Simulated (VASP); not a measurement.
# TiOs (Pm-3m) in VASP: single point with r2SCAN

Aim: the single point of TiOs with r2SCAN.

Everything below comes from runs of VASP 6.6.1. Logs are shortened: lines on timing, memory, paths and dates and some standing lists are left out, and cuts for length are marked.

## Step 1: The cell of the first run

The structure is cubic, space group Pm-3m (No. 221). Conventional cell: a = 3.080 Å, b = 3.080 Å, c = 3.080 Å, α = 90.00°, β = 90.00°, γ = 90.00°. Ti (site symmetry m-3m) has 8 Os at 2.67 Å and 6 Ti at 3.08 Å within 3.5 Å. Os (site symmetry m-3m) has 8 Ti at 2.67 Å and 6 Os at 3.08 Å within 3.5 Å.

## Step 2: Single point, r2SCAN

File POSCAR:

```
TiOs
1.0
    3.0800000000      0.0000000000      0.0000000000
    0.0000000000      3.0800000000      0.0000000000
    0.0000000000      0.0000000000      3.0800000000
Ti Os
1 1
Direct
    0.5000000000      0.5000000000      0.5000000000
    0.0000000000      0.0000000000      0.0000000000
```

File INCAR.step1:

```
PREC = Accurate ; ENCUT = 520
ISMEAR = 0 ; SIGMA = 0.15
LREAL = F ; LASPH = T
NELM = 80 ; NBANDS = 17
GGA = PE ; ALGO = Normal
EDIFF = 1E-4 ; LWAVE = T
LCHARG = F
```

File INCAR.step2:

```
PREC = Accurate ; ENCUT = 520
EDIFF = 1E-6 ; ISMEAR = 0
SIGMA = 0.15 ; LREAL = F
LASPH = T ; NELM = 80
ALGO = Normal ; ISIF = 2
LWAVE = F ; LCHARG = T
METAGGA = R2SCAN ; LMIXTAU = T
LELF = T ; LVHAR = T
NBANDS = 17 ; ISTART = 1
```

File KPOINTS:

```
regular mesh
0
Gamma
  18 18 18
```

Potentials or basis: VASP PAW PBE potentials, release 64 (Ti_sv, Os).

Started as:

```console
cat potpaw_PBE.64/Ti_sv/POTCAR potpaw_PBE.64/Os/POTCAR > POTCAR
cp INCAR.step1 INCAR
mpirun -np 1 vasp_std > vasp.out
cp INCAR.step2 INCAR
mpirun -np 1 vasp_std > vasp.out
```

OUTCAR:

```text
PREC = Accurate
   ENCUT = 520
   EDIFF = 1E-6
   ISMEAR = 0
   LREAL = F
   LASPH = T
   NELM = 80
   ISIF = 2
   METAGGA = R2SCAN
   ISTART = 1

 ion  position               nearest neighbor table
   1  0.500  0.500  0.500-   2 2.67   2 2.67   2 2.67   2 2.67   2 2.67   2 2.67   2 2.67   2 2.67

   2  0.000  0.000  0.000-   1 2.67   1 2.67   1 2.67   1 2.67   1 2.67   1 2.67   1 2.67   1 2.67

  LATTYP: Found a simple cubic cell.
 ALAT       =     3.0800000000

  Lattice vectors:

 A1 = (   3.0800000000,   0.0000000000,   0.0000000000)
 A2 = (   0.0000000000,   3.0800000000,   0.0000000000)
 A3 = (   0.0000000000,   0.0000000000,   3.0800000000)

Analysis of symmetry for initial positions (statically):
=====================================================================
 Subroutine PRICEL returns:
 Original cell was already a primitive cell.

 Routine SETGRP: Setting up the symmetry group for a
 simple cubic supercell.

 Subroutine GETGRP returns: Found 48 space group operations
 (whereof 48 operations were pure point group operations)
 out of a pool of 48 trial point group operations.

The static configuration has the point symmetry O_h .

Analysis of symmetry for dynamics (positions and initial velocities):
=====================================================================
 Subroutine PRICEL returns:
 Original cell was already a primitive cell.

 Routine SETGRP: Setting up the symmetry group for a
 simple cubic supercell.

 Subroutine GETGRP returns: Found 48 space group operations
 (whereof 48 operations were pure point group operations)
 out of a pool of 48 trial point group operations.

The dynamic configuration has the point symmetry O_h .

 Subroutine INISYM returns: Found 48 space group operations
 (whereof 48 operations are pure point group operations),
 and found     1 'primitive' translations

----------------------------------------------------------------------------------------

                                     Primitive cell

  volume of cell :      29.2181

  direct lattice vectors                    reciprocal lattice vectors
     3.080000000  0.000000000  0.000000000     0.324675325  0.000000000  0.000000000
     0.000000000  3.080000000  0.000000000     0.000000000  0.324675325  0.000000000
     0.000000000  0.000000000  3.080000000     0.000000000  0.000000000  0.324675325

  length of vectors
     3.080000000  3.080000000  3.080000000     0.324675325  0.324675325  0.324675325

  position of ions in fractional coordinates (direct lattice)
     0.500000000  0.500000000  0.500000000
     0.000000000  0.000000000  0.000000000

  ion indices of the primitive-cell ions
   primitive index   ion index
                 1           1
                 2           2

----------------------------------------------------------------------------------------

 KPOINTS: regular mesh

Automatic generation of k-mesh.
 Grid dimensions read from file:
 generate k-points for:   18   18   18

 Generating k-lattice:

  Cartesian coordinates                     Fractional coordinates (reciprocal lattice)
     0.018037518  0.000000000  0.000000000     0.055555556  0.000000000  0.000000000
     0.000000000  0.018037518  0.000000000     0.000000000  0.055555556  0.000000000
     0.000000000  0.000000000  0.018037518     0.000000000  0.000000000  0.055555556

  Length of vectors
     0.018037518  0.018037518  0.018037518

  Shift w.r.t. Gamma in fractional coordinates (k-lattice)
     0.000000000  0.000000000  0.000000000

 Subroutine IBZKPT returns following result:
 ===========================================

 Found    220 irreducible k-points:

 Following reciprocal coordinates:
            Coordinates               Weight
  0.000000  0.000000  0.000000      1.000000
  0.055556  0.000000  0.000000      6.000000
  0.111111  0.000000  0.000000      6.000000
  0.166667  0.000000  0.000000      6.000000
  0.222222  0.000000  0.000000      6.000000
  0.277778  0.000000  0.000000      6.000000
[... 16 lines left out ...]
  0.277778  0.111111  0.000000     24.000000
  0.333333  0.111111  0.000000     24.000000
 [... further k-points ...]
   k-points           NKPTS =    220   k-points in BZ     NKDIM =    220   number of bands    NBANDS=     17
   number of dos      NEDOS =    301   number of ions     NIONS =      2
   total plane-waves  NPLWV =  13824
   dimension x,y,z NGX =    24 NGY =   24 NGZ =   24
   dimension x,y,z NGXF=    48 NGYF=   48 NGZF=   48
   ions per type =               1   1
   NGX,Y,Z   is equivalent  to a cutoff of  12.95, 12.95, 12.95 a.u.
   NGXF,Y,Z  is equivalent  to a cutoff of  25.91, 25.91, 25.91 a.u.
 SYSTEM =  unknown system
   PREC   = accura    normal or accurate (medium, high low for compatibility)
   ISTART =      1    job   : 0-new  1-cont  2-samecut
   ICHARG =      0    charge: 1-file 2-atom 10-const
   ISPIN  =      1    spin polarized calculation?
   LNONCOLLINEAR =      F non collinear calculations
   LSORBIT =      F    spin-orbit coupling
   LASPH  =      T    aspherical Exc in radial PAW
   ENCUT  =  520.0 eV  38.22 Ry    6.18 a.u.   5.73  5.73  5.73*2*pi/ulx,y,z
   NELM   =     80;   NELMIN=  2; NELMDL=  0     # of ELM steps
   EDIFF  = 0.1E-05   stopping-criterion for ELM
   LREAL  =      F    real-space projection
   EDIFFG = 0.1E-04   stopping-criterion for IOM
   NSW    =      0    number of steps for IOM
   IBRION =     -1    ionic relax: 0-MD 1-quasi-New 2-CG
   NFREE  =      0    steps in history (QN), initial steepest desc. (CG)
   ISIF   =      2    stress and relaxation
   ISYM   =      2    0-nonsym 1-usesym 2-fastsym
   POTIM  = 0.5000    time-step for ionic-motion
   TEBEG  =    0.0;   TEEND  =   0.0 temperature during run
   PSTRESS=    0.0 pullay stress
   NELECT =      20.0000    total number of electrons
   NUPDOWN=      -1.0000    fix difference up-down
   EMIN   =  10.00;   EMAX   =-10.00  energy-range for DOS
   EFERMI =   0.00;   METHOD = LEGACY
   ISMEAR =     0;   SIGMA  =   0.15  broadening in eV -4-tet -1-fermi 0-gaus
   EFERMI_NEDOS =   21; number of points for ismear=-14 and -15
   IALGO  =     38    algorithm
   IMIX   =      4    mixing-type and parameters
     AMIX     =   0.40;   BMIX     =  1.00
     AMIX_MAG =   1.60;   BMIX_MAG =  1.00
  volume/ion in A,a.u.               =      14.61        98.59
  Fermi-wavevector in a.u.,A,eV,Ry     =   1.442782  2.726463 28.322167  2.081621
  Thomas-Fermi vector in A             =   2.561264
   LORBIT       =      0    0 simple, 1 ext, 2 COOP (PROOUT), +10 PAW based schemes
   METAGGA = R2SCAN    functional components
   LHFCALC =     F    Hartree Fock is set to
   AEXX    =    0.0000 exact exchange contribution
   IVDW    =     0    specifies the selected vdW correction
   LEPSILON=     F    determine dielectric tensor
   LRPA    =     F    only Hartree local field effects (RPA)
 non-spin polarized calculation
 Gauss-broadening in eV      SIGMA  =   0.15
  energy-cutoff  :      520.00
  volume of cell :       29.22
 maximum number of plane-waves:       840
 NGX is ok and might be reduce to    24
   NGX = 11   NGY = 11   NGZ = 11

 number of electron      20.0000006 magnetization

 Free energy of the ion-electron system (eV)
  ---------------------------------------------------
  ext. energy  EPLUGINS =         0.00000000
  ---------------------------------------------------
  free energy    TOTEN  =       -67.62364802 eV

  energy without entropy =      -67.61977634  energy(sigma->0) =      -67.62171218

 E-fermi :   9.3708     XC(G=0): -14.2421

 val. band max:        9.3449124351   @ k =   0.5000   0.1111   0.0556
 cond. band min:       9.4170435579   @ k =   0.4444   0.1111   0.0556
 fundamental gap:      0.0721311228
 Fermi energy:         9.3707855196

 k-point     1 :       0.0000    0.0000    0.0000
  band No.  band energies     occupation
      1     -50.0602      2.00000
      2     -25.1531      2.00000
      3     -25.1531      2.00000
      4     -25.1531      2.00000
      5       0.3542      2.00000
      6       3.8949      2.00000
[... 9 lines left out ...]
     16      18.6904      0.00000
     17      18.6904      0.00000

 k-point     2 :       0.0556    0.0000    0.0000
  band No.  band energies     occupation
      1     -50.0594      2.00000
      2     -25.1609      2.00000
      3     -25.1530      2.00000
      4     -25.1529      2.00000
      5       0.4248      2.00000
      6       3.9289      2.00000
[... 9 lines left out ...]
     16      18.4300      0.00000
     17      18.9300      0.00000

 k-point     3 :       0.1111    0.0000    0.0000
  band No.  band energies     occupation
      1     -50.0571      2.00000
      2     -25.1833      2.00000
      3     -25.1524      2.00000
      4     -25.1524      2.00000
      5       0.6329      2.00000
      6       4.0299      2.00000
[... 9 lines left out ...]
     16      17.7423      0.00000
     17      19.5751      0.00000

 k-point     4 :       0.1667    0.0000    0.0000
  band No.  band energies     occupation
      1     -50.0535      2.00000
      2     -25.2174      2.00000
      3     -25.1516      2.00000
      4     -25.1516      2.00000
      5       0.9671      2.00000
      6       4.1948      2.00000
[... 9 lines left out ...]
     16      16.8130      0.00000
     17      20.4899      0.00000
[... 343 lines left out ...]
      1     -50.0464      2.00000
      2     -25.2565      2.00000
      3     -25.1773      2.00000
      4     -25.1489      2.00000
      5       1.6459      2.00000
      6       4.5486      2.00000
[... 9 lines left out ...]
     16      16.4224      0.00000
     17      20.4340      0.00000

 k-point    23 :       0.2778    0.1111    0.0000
  band No.  band energies     occupation
      1     -50.0419      2.00000
      2     -25.2992      2.00000
      3     -25.1754      2.00000
      4     -25.1474      2.00000
      5       2.1369      2.00000
      6       4.7891      2.00000
[... 9 lines left out ...]
     16      15.3729      0.00000
     17      21.4117      0.00000

 k-point    24 :       0.3333    0.1111    0.0000
  band No.  band energies     occupation
      1     -50.0376      2.00000
      2     -25.3390      2.00000
      3     -25.1736      2.00000
      4     -25.1460      2.00000
      5       2.6536      2.00000
      6       5.0463      2.00000
[... 9 lines left out ...]
     16      14.4390      0.00000
     17      22.3384      0.00000

 [... further k-points ...]

------------------------ aborting loop because EDIFF is reached ----------------------------------------

  FORCE on cell =-STRESS in cart. coord.  units (eV):
  Direction    XX          YY          ZZ          XY          YZ          ZX
  --------------------------------------------------------------------------------------
  -------------------------------------------------------------------------------------
  Total        0.1806468      0.1806468      0.1806468     -0.0000000     -0.0000000     -0.0000000
  in kB        9.9057781      9.9057781      9.9057781     -0.0000000     -0.0000000     -0.0000000
  external PRESSURE =       9.9057781 kB  Pullay stress =       0.0000000 kB

 VOLUME and BASIS-vectors are now :
 -----------------------------------------------------------------------------
  energy-cutoff  :      520.00
  volume of cell :       29.22
      direct lattice vectors                 reciprocal lattice vectors
     3.080000000  0.000000000  0.000000000     0.324675325  0.000000000  0.000000000
     0.000000000  3.080000000  0.000000000     0.000000000  0.324675325  0.000000000
     0.000000000  0.000000000  3.080000000     0.000000000  0.000000000  0.324675325

 POSITION                                       TOTAL-FORCE (eV/Angst)
 -----------------------------------------------------------------------------------
      1.54000      1.54000      1.54000         0.000000      0.000000      0.000000
      0.00000      0.00000      0.00000         0.000000      0.000000      0.000000
 -----------------------------------------------------------------------------------
    total drift:                                0.000000      0.000000     -0.000000

  FREE ENERGIE OF THE ION-ELECTRON SYSTEM (eV)
  ---------------------------------------------------
  free  energy   TOTEN  =       -67.6236480174 eV

  energy  without entropy=      -67.6197763376  energy(sigma->0) =      -67.62171218
```

Run time: 2.1 min. Hardware: 1 thread of Intel Xeon Platinum 8488C (Sapphire Rapids), shared host; peak memory 0.24 GiB.

Results:

```
Free energy            : -67.6236 eV
Pressure               : 1.0 GPa
Band gap on the k mesh : zero (bands 10 and 11 overlap by 1.36 eV)
```

Caveat: the PAW data sets were made with another functional, which shifts forces and pressure a little; spin-orbit coupling is left out, which moves the levels of the heavy elements.

The gap in the log of VASP goes by the Fermi energy; the results here count the filled bands.